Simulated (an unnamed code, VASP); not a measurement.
# CO2: VASP beside the unnamed code, part 2 of 2

One calculation is typed for both programs; each brings its own data sets. How far apart do they land? The cell is taken from a series of runs on this material, whose earlier steps may have relaxed, scaled, displaced or heated it; both programs get it as it stands.

VASP 6.6.1 and the unnamed code.

So far: Starting point; VASP: zone-centre phonons, RPBE.

### 2. VASP: zone-centre phonons, RPBE (continued)

Level of this step: RPBE; plane waves and PAW (C, O) (VASP).

Numbers of over 12 decimals in the logs are rounded to 6 here.

From OUTCAR (step 2):

```text
ion  position               nearest neighbor table
   1  0.750  0.250  0.500-   3 1.41   5 1.41   6 1.41   4 1.41
   2  0.000  0.000  0.000-   3 1.41   4 1.41   6 1.41   5 1.41
   3  0.714  0.125  0.089-   1 1.41   2 1.41
   4  0.036  0.625  0.911-   2 1.41   1 1.41
   5  0.375  0.286  0.411-   1 1.41   2 1.41
   6  0.875  0.964  0.589-   1 1.41   2 1.41

  LATTYP: Found a body centered tetragonal cell.
 ALAT       =     4.0125383400
 C/A-ratio  =     1.5012669398

 Subroutine GETGRP returns: Found  8 space group operations
 (whereof  4 operations were pure point group operations)

The static configuration has the point symmetry S_4 .
 The point group associated with its full space group is D_2d.

 Found     59 irreducible k-points:

   k-points           NKPTS =     59   k-points in BZ     NKDIM =     59   number of bands    NBANDS=     22

   dimension x,y,z NGX =    36 NGY =   36 NGZ =   36
   dimension x,y,z NGXF=    72 NGYF=   72 NGZF=   72

   ENCUT  =  600.0 eV  44.10 Ry    6.64 a.u.   8.26  8.26  8.26*2*pi/ulx,y,z

   NELECT =      32.0000    total number of electrons

 k-points in reciprocal lattice and weights: Automatic mesh
   0.00000000  0.00000000  0.00000000       0.002
   0.12500000 -0.00000000  0.00000000       0.016
   0.25000000 -0.00000000  0.00000000       0.016
   0.37500000 -0.00000000  0.00000000       0.016
   0.50000000 -0.00000000  0.00000000       0.008
   0.12500000  0.12500000  0.00000000       0.016
   0.25000000  0.12500000  0.00000000       0.031
   0.37500000  0.12500000  0.00000000       0.031
   0.50000000  0.12500000  0.00000000       0.031
[...]
-0.37500000 -0.37500000  0.37500000       0.004
   0.50000000  0.50000000  0.50000000       0.002

 average (electrostatic) potential at core
       1 -55.6480       2 -55.6480       3 -72.9531       4 -72.9531       5 -72.9531
       6 -72.9531

 Eigenvectors and eigenvalues of the dynamical matrix
 ----------------------------------------------------

   1 f  =   31.582539 THz   198.438945 2PiTHz 1053.480103 cm-1   130.614827 meV
             X         Y         Z           dx          dy          dz
     -0.000000  2.006269  1.505973    -0.000000    0.000000   -0.707077
      0.000000  0.000000  0.000000    -0.000000   -0.000000    0.707077
     -1.003135  1.359198  2.258959     0.000000   -0.004591   -0.000000
      3.009404  0.647072 -0.752986     0.000000    0.004591    0.000000
      0.647072  1.003135  0.752986    -0.004591    0.000000    0.000000
      1.359198  1.003135  3.764932     0.004591   -0.000000    0.000000

   2 f  =   31.049707 THz   195.091062 2PiTHz 1035.706739 cm-1   128.411212 meV
             X         Y         Z           dx          dy          dz
     -0.000000  2.006269  1.505973     0.000000   -0.000000    0.000000
      0.000000  0.000000  0.000000     0.000000    0.000000   -0.000000
     -1.003135  1.359198  2.258959     0.381252    0.000000   -0.323491
      3.009404  0.647072 -0.752986    -0.381252    0.000000   -0.323491
      0.647072  1.003135  0.752986    -0.000000    0.381252    0.323491
      1.359198  1.003135  3.764932    -0.000000   -0.381252    0.323491

   3 f  =   30.347866 THz   190.681265 2PiTHz 1012.295841 cm-1   125.508632 meV
             X         Y         Z           dx          dy          dz
     -0.000000  2.006269  1.505973    -0.608565   -0.229202   -0.000000
      0.000000  0.000000  0.000000     0.463474   -0.456154   -0.000000
     -1.003135  1.359198  2.258959     0.006233    0.267419    0.007999
      3.009404  0.647072 -0.752986     0.006233    0.267419   -0.007999
      0.647072  1.003135  0.752986     0.056613    0.029443   -0.037784
      1.359198  1.003135  3.764932     0.056613    0.029443    0.037784

   4 f  =   30.347866 THz   190.681265 2PiTHz 1012.295841 cm-1   125.508632 meV
             X         Y         Z           dx          dy          dz
     -0.000000  2.006269  1.505973    -0.229202    0.608565    0.000000
      0.000000  0.000000  0.000000    -0.456154   -0.463474   -0.000000
     -1.003135  1.359198  2.258959     0.029443   -0.056613    0.037784
      3.009404  0.647072 -0.752986     0.029443   -0.056613   -0.037784
      0.647072  1.003135  0.752986     0.267419   -0.006233    0.007999
      1.359198  1.003135  3.764932     0.267419   -0.006233   -0.007999

   5 f  =   25.083968 THz   157.607221 2PiTHz  836.711118 cm-1   103.738910 meV
             X         Y         Z           dx          dy          dz
     -0.000000  2.006269  1.505973     0.064091    0.244097   -0.000000
      0.000000  0.000000  0.000000     0.056314   -0.246007   -0.000000
     -1.003135  1.359198  2.258959     0.342628    0.006263   -0.403735
      3.009404  0.647072 -0.752986     0.342628    0.006263    0.403735
      0.647072  1.003135  0.752986    -0.394720   -0.005436   -0.006406
      1.359198  1.003135  3.764932    -0.394720   -0.005436    0.006406

   6 f  =   25.083968 THz   157.607221 2PiTHz  836.711118 cm-1   103.738910 meV
             X         Y         Z           dx          dy          dz
     -0.000000  2.006269  1.505973    -0.244097    0.064091   -0.000000
      0.000000  0.000000  0.000000     0.246007    0.056314   -0.000000
     -1.003135  1.359198  2.258959     0.005436   -0.394720   -0.006406
      3.009404  0.647072 -0.752986     0.005436   -0.394720    0.006406
      0.647072  1.003135  0.752986    -0.006263    0.342628    0.403735
      1.359198  1.003135  3.764932    -0.006263    0.342628   -0.403735

   7 f  =   25.013179 THz   157.162436 2PiTHz  834.349828 cm-1   103.446148 meV
             X         Y         Z           dx          dy          dz
     -0.000000  2.006269  1.505973     0.000000   -0.000000   -0.353425
      0.000000  0.000000  0.000000    -0.000000   -0.000000   -0.353425
     -1.003135  1.359198  2.258959    -0.405080    0.000000    0.153152
      3.009404  0.647072 -0.752986     0.405080    0.000000    0.153152
      0.647072  1.003135  0.752986     0.000000    0.405080    0.153152
      1.359198  1.003135  3.764932     0.000000   -0.405080    0.153152

   8 f  =   23.736284 THz   149.139468 2PiTHz  791.757196 cm-1    98.165337 meV
             X         Y         Z           dx          dy          dz
     -0.000000  2.006269  1.505973    -0.490004    0.360063   -0.000000
      0.000000  0.000000  0.000000     0.227736    0.563813   -0.000000
     -1.003135  1.359198  2.258959     0.079493   -0.120072   -0.047252
      3.009404  0.647072 -0.752986     0.079493   -0.120072    0.047252
      0.647072  1.003135  0.752986     0.034086   -0.280024   -0.166453
      1.359198  1.003135  3.764932     0.034086   -0.280024    0.166453

   9 f  =   23.736284 THz   149.139468 2PiTHz  791.757196 cm-1    98.165337 meV
             X         Y         Z           dx          dy          dz
     -0.000000  2.006269  1.505973    -0.360063   -0.490004    0.000000
      0.000000  0.000000  0.000000    -0.563813    0.227736    0.000000
     -1.003135  1.359198  2.258959     0.280024    0.034086   -0.166453
      3.009404  0.647072 -0.752986     0.280024    0.034086    0.166453
      0.647072  1.003135  0.752986     0.120072    0.079493    0.047252
      1.359198  1.003135  3.764932     0.120072    0.079493   -0.047252

  10 f  =   22.677434 THz   142.486518 2PiTHz  756.437766 cm-1    93.786288 meV
             X         Y         Z           dx          dy          dz
     -0.000000  2.006269  1.505973    -0.000000    0.000000   -0.006493
      0.000000  0.000000  0.000000     0.000000    0.000000    0.006493
     -1.003135  1.359198  2.258959    -0.000000    0.499979    0.000000
      3.009404  0.647072 -0.752986     0.000000   -0.499979    0.000000
      0.647072  1.003135  0.752986     0.499979    0.000000   -0.000000
      1.359198  1.003135  3.764932    -0.499979   -0.000000    0.000000

  11 f  =   19.487012 THz   122.440506 2PiTHz  650.016745 cm-1    80.591769 meV
             X         Y         Z           dx          dy          dz
     -0.000000  2.006269  1.505973     0.000000   -0.000000   -0.488435
      0.000000  0.000000  0.000000     0.000000   -0.000000   -0.488435
     -1.003135  1.359198  2.258959     0.293104    0.000000    0.211673
      3.009404  0.647072 -0.752986    -0.293104   -0.000000    0.211673
      0.647072  1.003135  0.752986    -0.000000   -0.293104    0.211673
      1.359198  1.003135  3.764932     0.000000    0.293104    0.211673

  12 f  =   18.117830 THz   113.837683 2PiTHz  604.345754 cm-1    74.929290 meV
             X         Y         Z           dx          dy          dz
     -0.000000  2.006269  1.505973     0.000000    0.000000   -0.000000
      0.000000  0.000000  0.000000     0.000000   -0.000000   -0.000000
     -1.003135  1.359198  2.258959     0.000000   -0.500000    0.000000
      3.009404  0.647072 -0.752986    -0.000000    0.500000    0.000000
      0.647072  1.003135  0.752986     0.500000   -0.000000    0.000000
      1.359198  1.003135  3.764932    -0.500000    0.000000    0.000000

  13 f  =   15.394861 THz    96.728765 2PiTHz  513.517290 cm-1    63.668001 meV
             X         Y         Z           dx          dy          dz
     -0.000000  2.006269  1.505973    -0.000000   -0.000000   -0.000000
      0.000000  0.000000  0.000000     0.000000   -0.000000   -0.000000
     -1.003135  1.359198  2.258959    -0.323491   -0.000000   -0.381252
      3.009404  0.647072 -0.752986     0.323491   -0.000000   -0.381252
      0.647072  1.003135  0.752986     0.000000   -0.323491    0.381252
      1.359198  1.003135  3.764932    -0.000000    0.323491    0.381252
    [... 43 further lines ...]
      0.647072  1.003135  0.752986    -0.000605    0.426511   -0.000244
      1.359198  1.003135  3.764932    -0.000605    0.426511    0.000244

 ELASTIC MODULI CONTR FROM IONIC RELAXATION (kBar)
 Direction    XX          YY          ZZ          XY          YZ          ZX
 --------------------------------------------------------------------------------
 XX       -1901.9835  -1002.3440   -728.8010      0.0000     -0.0000      0.0000
 YY       -1002.3440  -1901.9835   -728.8010      0.0000      0.0000      0.0000
 ZZ        -728.8010   -728.8010   -365.7652      0.0000     -0.0000      0.0000
 XY           0.0000      0.0000      0.0000   -796.6024     -0.0000     -0.0000
 YZ          -0.0000      0.0000     -0.0000     -0.0000   -987.7164      0.0000
 ZX           0.0000      0.0000      0.0000     -0.0000     -0.0000   -975.7303
 --------------------------------------------------------------------------------
```

### 3. The unnamed code: zone-centre phonons, RPBE

The unnamed code runs on its default PAW (the set named soft_2) files.

The same cell, functional and mesh now go to the unnamed code, which takes its cutoff from its data sets.

Input file input.yaml:

```yaml
crystal:
  lattice:
    - [-2.00626917, 2.00626917, 3.0119455772]
    - [2.00626917, -2.00626917, 3.0119455772]
    - [2.00626917, 2.00626917, -3.0119455772]
  atoms:
    - { symbol: C, position: [0.75, 0.25, 0.5] }
    - { symbol: C, position: [0.0, 0.0, 0.0] }
    - { symbol: O, position: [0.7137375924, 0.125, 0.0887375924] }
    - { symbol: O, position: [0.0362624076, 0.625, 0.9112624076] }
    - { symbol: O, position: [0.375, 0.2862624076, 0.4112624076] }
    - { symbol: O, position: [0.875, 0.9637375924, 0.5887375924] }
kpoints:
  mp_grid: { grid: [8, 8, 8] }
hamiltonian:
  xc: rpbe
scf:
  occupations: { method: fixed }
output:
  eigenvalues: true
phonons:
  method: dfpt
```

Command:

```console
dft run input.yaml --threads 8 --pin off --max-ram 14336MiB --backend cpu --events-out ev --progress --plain --runs-dir out
```

Output:

```text
Engine: dft, x86_64-unknown-linux-gnu
Pseudopotentials: kind: paw
Pseudopotential: C, paw, valence charge 4, recommended cutoff 420 eV (normal), C.paw
Pseudopotential: O, paw, valence charge 6, recommended cutoff 420 eV (normal), O.paw
Functional definition: RPBE
  parameter kappa = 0.804
  parameter beta = 0.066725
  exchange = rpbe_x(kappa = kappa, mu = beta*pi^2/3)
  correlation = pbe_c(beta = beta)
Crystal: 6 atoms, lattice volume = 48.494 Å³
Basis set: ecut = 420 eV, 927 PW (Γ), exchange–correlation on 64×64×64 points (8 copies of the dense FFT grid, shifted against one another)
Bands: 22, of which v1, the nominal top of the filled ones, is band 16 counted from 1 (15 counted from 0)
Symmetry: 8 space group operations
k-points: 260 of 512 (irreducible under 1 space group operation, time reversal used)
Non-local potential: C, projectors of the file, l = 0: 2, l = 1: 2, l = 2: 1
Non-local potential: O, projectors of the file, l = 0: 2, l = 1: 2, l = 2: 1
PAW form: soft (Blöchl's): semilocal exchange-correlation on the pseudo side does not see the compensation charge
PAW frozen core: C, regenerated for the run's functional, and the local potential with it (the file was generated under x = pbe(κ = 0.804, μ = 0.219515), c = pbe(β = 0.066725))
PAW frozen core: O, regenerated for the run's functional, and the local potential with it (the file was generated under x = pbe(κ = 0.804, μ = 0.219515), c = pbe(β = 0.066725))
PAW one-centre angular grid: C, 110 points (default); XC on 64 Gauss nodes
PAW one-centre angular grid: O, 110 points (default); XC on 64 Gauss nodes
Initial density: superposition of atomic densities (neutral atoms: chi_scale 0, normalization atom), corrected by the library's trained network
Initial wavefunctions: pseudopotential atomic-orbital guess
Functional: x = rpbe, c = pbe(β = 0.066725)
SCF iter   1: F=—  HF=-2776.353623 eV  |F-HF|=—  |Δ(HF+E_count)|=         —  Δρ=8.75e-3  dr2=2.25e-2  ethr=1.77e-3  ⟨swp⟩=5.1  Hψ=22011  notcnv=0  defer=1036
preconditioner: auto → none  [insulator: Δε(μ)=7.804 eV  Ē_g=18.732 eV  n_scr=14 (ndim 8)  ℏωp=30.2 eV  f_vac=0.051  ε∞_Penn≈3.6]
SCF iter   2: F=—  HF=-2776.353278 eV  |F-HF|=—  |Δ(HF+E_count)|=   3.45e-4  Δρ=4.47e-3  dr2=3.49e-3  ethr=7.03e-5  ⟨swp⟩=2.0  Hψ=11129  notcnv=0  defer=1038
SCF iter   3: F=—  HF=-2776.353424 eV  |F-HF|=—  |Δ(HF+E_count)|=   1.47e-4  Δρ=1.98e-3  dr2=5.75e-4  ethr=1.09e-5  ⟨swp⟩=2.0  Hψ=8842  notcnv=0  defer=1038
SCF iter   4: F=—  HF=-2776.353969 eV  |F-HF|=—  |Δ(HF+E_count)|=   5.44e-4  Δρ=4.38e-4  dr2=3.01e-5  ethr=1.80e-6  ⟨swp⟩=2.0  Hψ=7796  notcnv=0  defer=1036
SCF iter   5: F=—  HF=-2776.354004 eV  |F-HF|=—  |Δ(HF+E_count)|=   3.53e-5  Δρ=5.52e-5  dr2=7.41e-7  ethr=9.41e-8  ⟨swp⟩=2.8  Hψ=10468  notcnv=0  defer=520
SCF iter   6: F=—  HF=-2776.354006 eV  |F-HF|=—  |Δ(HF+E_count)|=   1.99e-6  Δρ=9.07e-6  dr2=2.88e-8  ethr=2.32e-9  ⟨swp⟩=2.0  Hψ=9360  notcnv=0  defer=520
SCF iter   7: F=—  HF=-2776.354006 eV  |F-HF|=—  |Δ(HF+E_count)|=  1.50e-10  Δρ=1.71e-6  dr2=7.73e-10  ethr=8.99e-11  ⟨swp⟩=2.4  Hψ=9145  notcnv=0  defer=520
SCF iter   8: F=-2776.354006 eV  HF=-2776.354006 eV  |F-HF|=7.28e-12  |Δ(HF+E_count)|=  7.64e-11  Δρ=3.58e-7  dr2=3.47e-11  ethr=1.00e-12  ⟨swp⟩=12.9  Hψ=36303  notcnv=0
SCF 1 converged in 8 iterations: F = -2776.354006 eV  dr2 = 3.47e-11
  greatest PAW one-centre occupation: 0.867 electrons in one spin orbital (limit 2), on the O atom at site 5 (counted from 0), in its partial waves of l = 0
DFPT response loops at Γ: preconditioner auto → none (the input reference at scf.mixing.eps_inf says where Resta's filter doesn't serve); β = 0.50; Broyden in place of MSR1
SCF converged after 8 iterations
Free energy (F): -2776.354006 eV
Harris-Foulkes:  -2776.354006 eV  (|F-HF|=7.28e-12)
Internal energy: -2776.354006 eV  (E = F + TS)
E sigma→0 (E₀):  -2776.354006 eV
Fermi energy:    4.706130 eV
--- Per-component energies (eV) ---
  E_band       = -121.579053
  E_kinetic    = 880.685731
  E_local      = -1807.051786  (includes V_loc(G=0)·N_el)
  E_nonlocal   = 239.073727
  E_hartree    = 605.498249
  E_xc         = -389.107719
  E_vxc        = -491.778215  (∫ρ·V_xc dr)
  E_paw        = -838.869101  (= ΣΔE_a)
  E_vpaw       = -153.514918  (= ΣTr[D̂ρ^β])
  E_aug_tail   = 0.009936  (compensation charges beyond the density's cutoff)
  E_ewald      = -1466.479810
  E_core_change = -0.113234  (= ΣΔE_core)
  E_smearing   = -0.000000  (= −TS)
  E_closure    = -0.000000  (closes the sum)
  Σ components = -2776.354006   (vs F -2776.354006, Δ=0.00e0)
--- Band table (eV; the first three rows and the last of 260) ---
  k-point 0: bands = [... 12 lower, 3.6005, 3.8287, 3.8287, 4.2632, 12.4342, 13.4917, 13.7702, 13.7702, ... 2 higher]
  k-point 1: bands = [... 12 lower, 3.6961, 3.6968, 3.7603, 4.1567, 12.5010, 13.6135, 13.9397, 13.9849, ... 2 higher]
  k-point 2: bands = [... 12 lower, 3.5450, 3.5758, 4.0203, 4.1538, 12.6505, 13.5492, 14.3694, 14.5490, ... 2 higher]
  k-point 259: bands = [... 12 lower, 1.9124, 1.9124, 4.7061, 4.7061, 13.6082, 13.6082, 15.0143, 15.0143, ... 2 higher]
--- Phonons (Γ-DFPT): 5 representative perturbations + reference, on 260 of 512 k-points (Σ response iterations 18) ---
  k mesh reduced under 1 symmetry operation, with k and −k counted as one. Each operation leaves every solved perturbation unchanged. A smaller set is not used because it would not reduce the number of displacements times k-points to solve
  ASR residual: 1.861e-4 → 0.000e0 eV/Å²; symmetrization residual: 1.887e-6 eV/Å²
  ASR residual per site (eV/Å²): 1.86e-4 1.86e-4 1.49e-4 1.49e-4 1.49e-4 1.49e-4
  Γ frequencies (cm⁻¹): 0.00 0.00 0.00 328.58 328.58 514.43 608.16 650.25 759.37 765.22 765.22 813.11 838.37 838.37 1008.95 1008.95 1026.51 1048.33
  non-analytic LO–TO correction: not included (Born effective charges unavailable; polar crystals: no LO–TO splitting at Γ)
```

It took 17 s on 8 threads of Intel Xeon Platinum 8488C (Sapphire Rapids), shared host; peak memory 1.2 GiB.

The column dr2 measures how far the density is from self-consistency, as an energy; F and HF (Harris–Foulkes) agree once it is small.

### 4. Differences

Known differences besides the potentials themselves: fixed occupations in the unnamed code, narrow Gaussian smearing in VASP; the cutoff is 420 eV in the unnamed code and 600 eV in VASP; the unnamed code makes its cores anew for this functional, VASP keeps those of its PBE data sets. Total energies have different zeros and are not compared.

Both answers:

| quantity | unnamed code | VASP | difference |
| --- | --- | --- | --- |
| optical mode 1 to 2 (cm⁻¹) | 328.6 | 326.0 | +0.78 % |
| optical mode 3 (cm⁻¹) | 514.4 | 513.5 | +0.18 % |
| optical mode 4 (cm⁻¹) | 608.2 | 604.3 | +0.63 % |
| optical mode 5 (cm⁻¹) | 650.2 | 650.0 | +0.04 % |
| optical mode 6 (cm⁻¹) | 759.4 | 756.4 | +0.39 % |
| optical mode 7 to 8 (cm⁻¹) | 765.2 | 791.8 | -3.35 % |
| optical mode 9 (cm⁻¹) | 813.1 | 834.3 | -2.55 % |
| optical mode 10 to 11 (cm⁻¹) | 838.4 | 836.7 | +0.20 % |
| optical mode 12 to 13 (cm⁻¹) | 1009.0 | 1012.3 | -0.33 % |
| optical mode 14 (cm⁻¹) | 1026.5 | 1035.7 | -0.89 % |
| optical mode 15 (cm⁻¹) | 1048.3 | 1053.5 | -0.49 % |

Modes are paired by rising frequency, not by their patterns, so a pair may set unlike modes beside each other; they are those without the splitting of longitudinal modes.

### 5. Outcome

* r.m.s. difference of the optical zone-centre modes, each program's sorted by frequency (zone-centre phonons, RPBE): 12 cm⁻¹
* difference in optical mode 7 to 8 (zone-centre phonons, RPBE): -3.4 %

**Reading.** The r.m.s. difference of the optical zone-centre modes, each program's sorted by frequency is 12 cm⁻¹ (zone-centre phonons, RPBE). Among the rows given in per cent, the largest difference of the zone-centre phonons, RPBE pair is in optical mode 7 to 8, -3.4 %. Such differences can come from data sets, numerical settings and the points named under the comparisons, not from the functional's error against experiment.

[Lines on the potential files, build, host, timing and source positions are cut from VASP's logs without a mark.]

[Logs are printed without paths, hosts, clocks, repeated set-up lines and the standing remarks that a program may print on its own settings, such as how far it seeks lower states.]

[Hosts, paths, dates, database ids (printed as entryN), source tags and the programs' standing remarks are cut or masked in the printed files.]

[VASP runs that did not converge can be left out without a line of their own.]
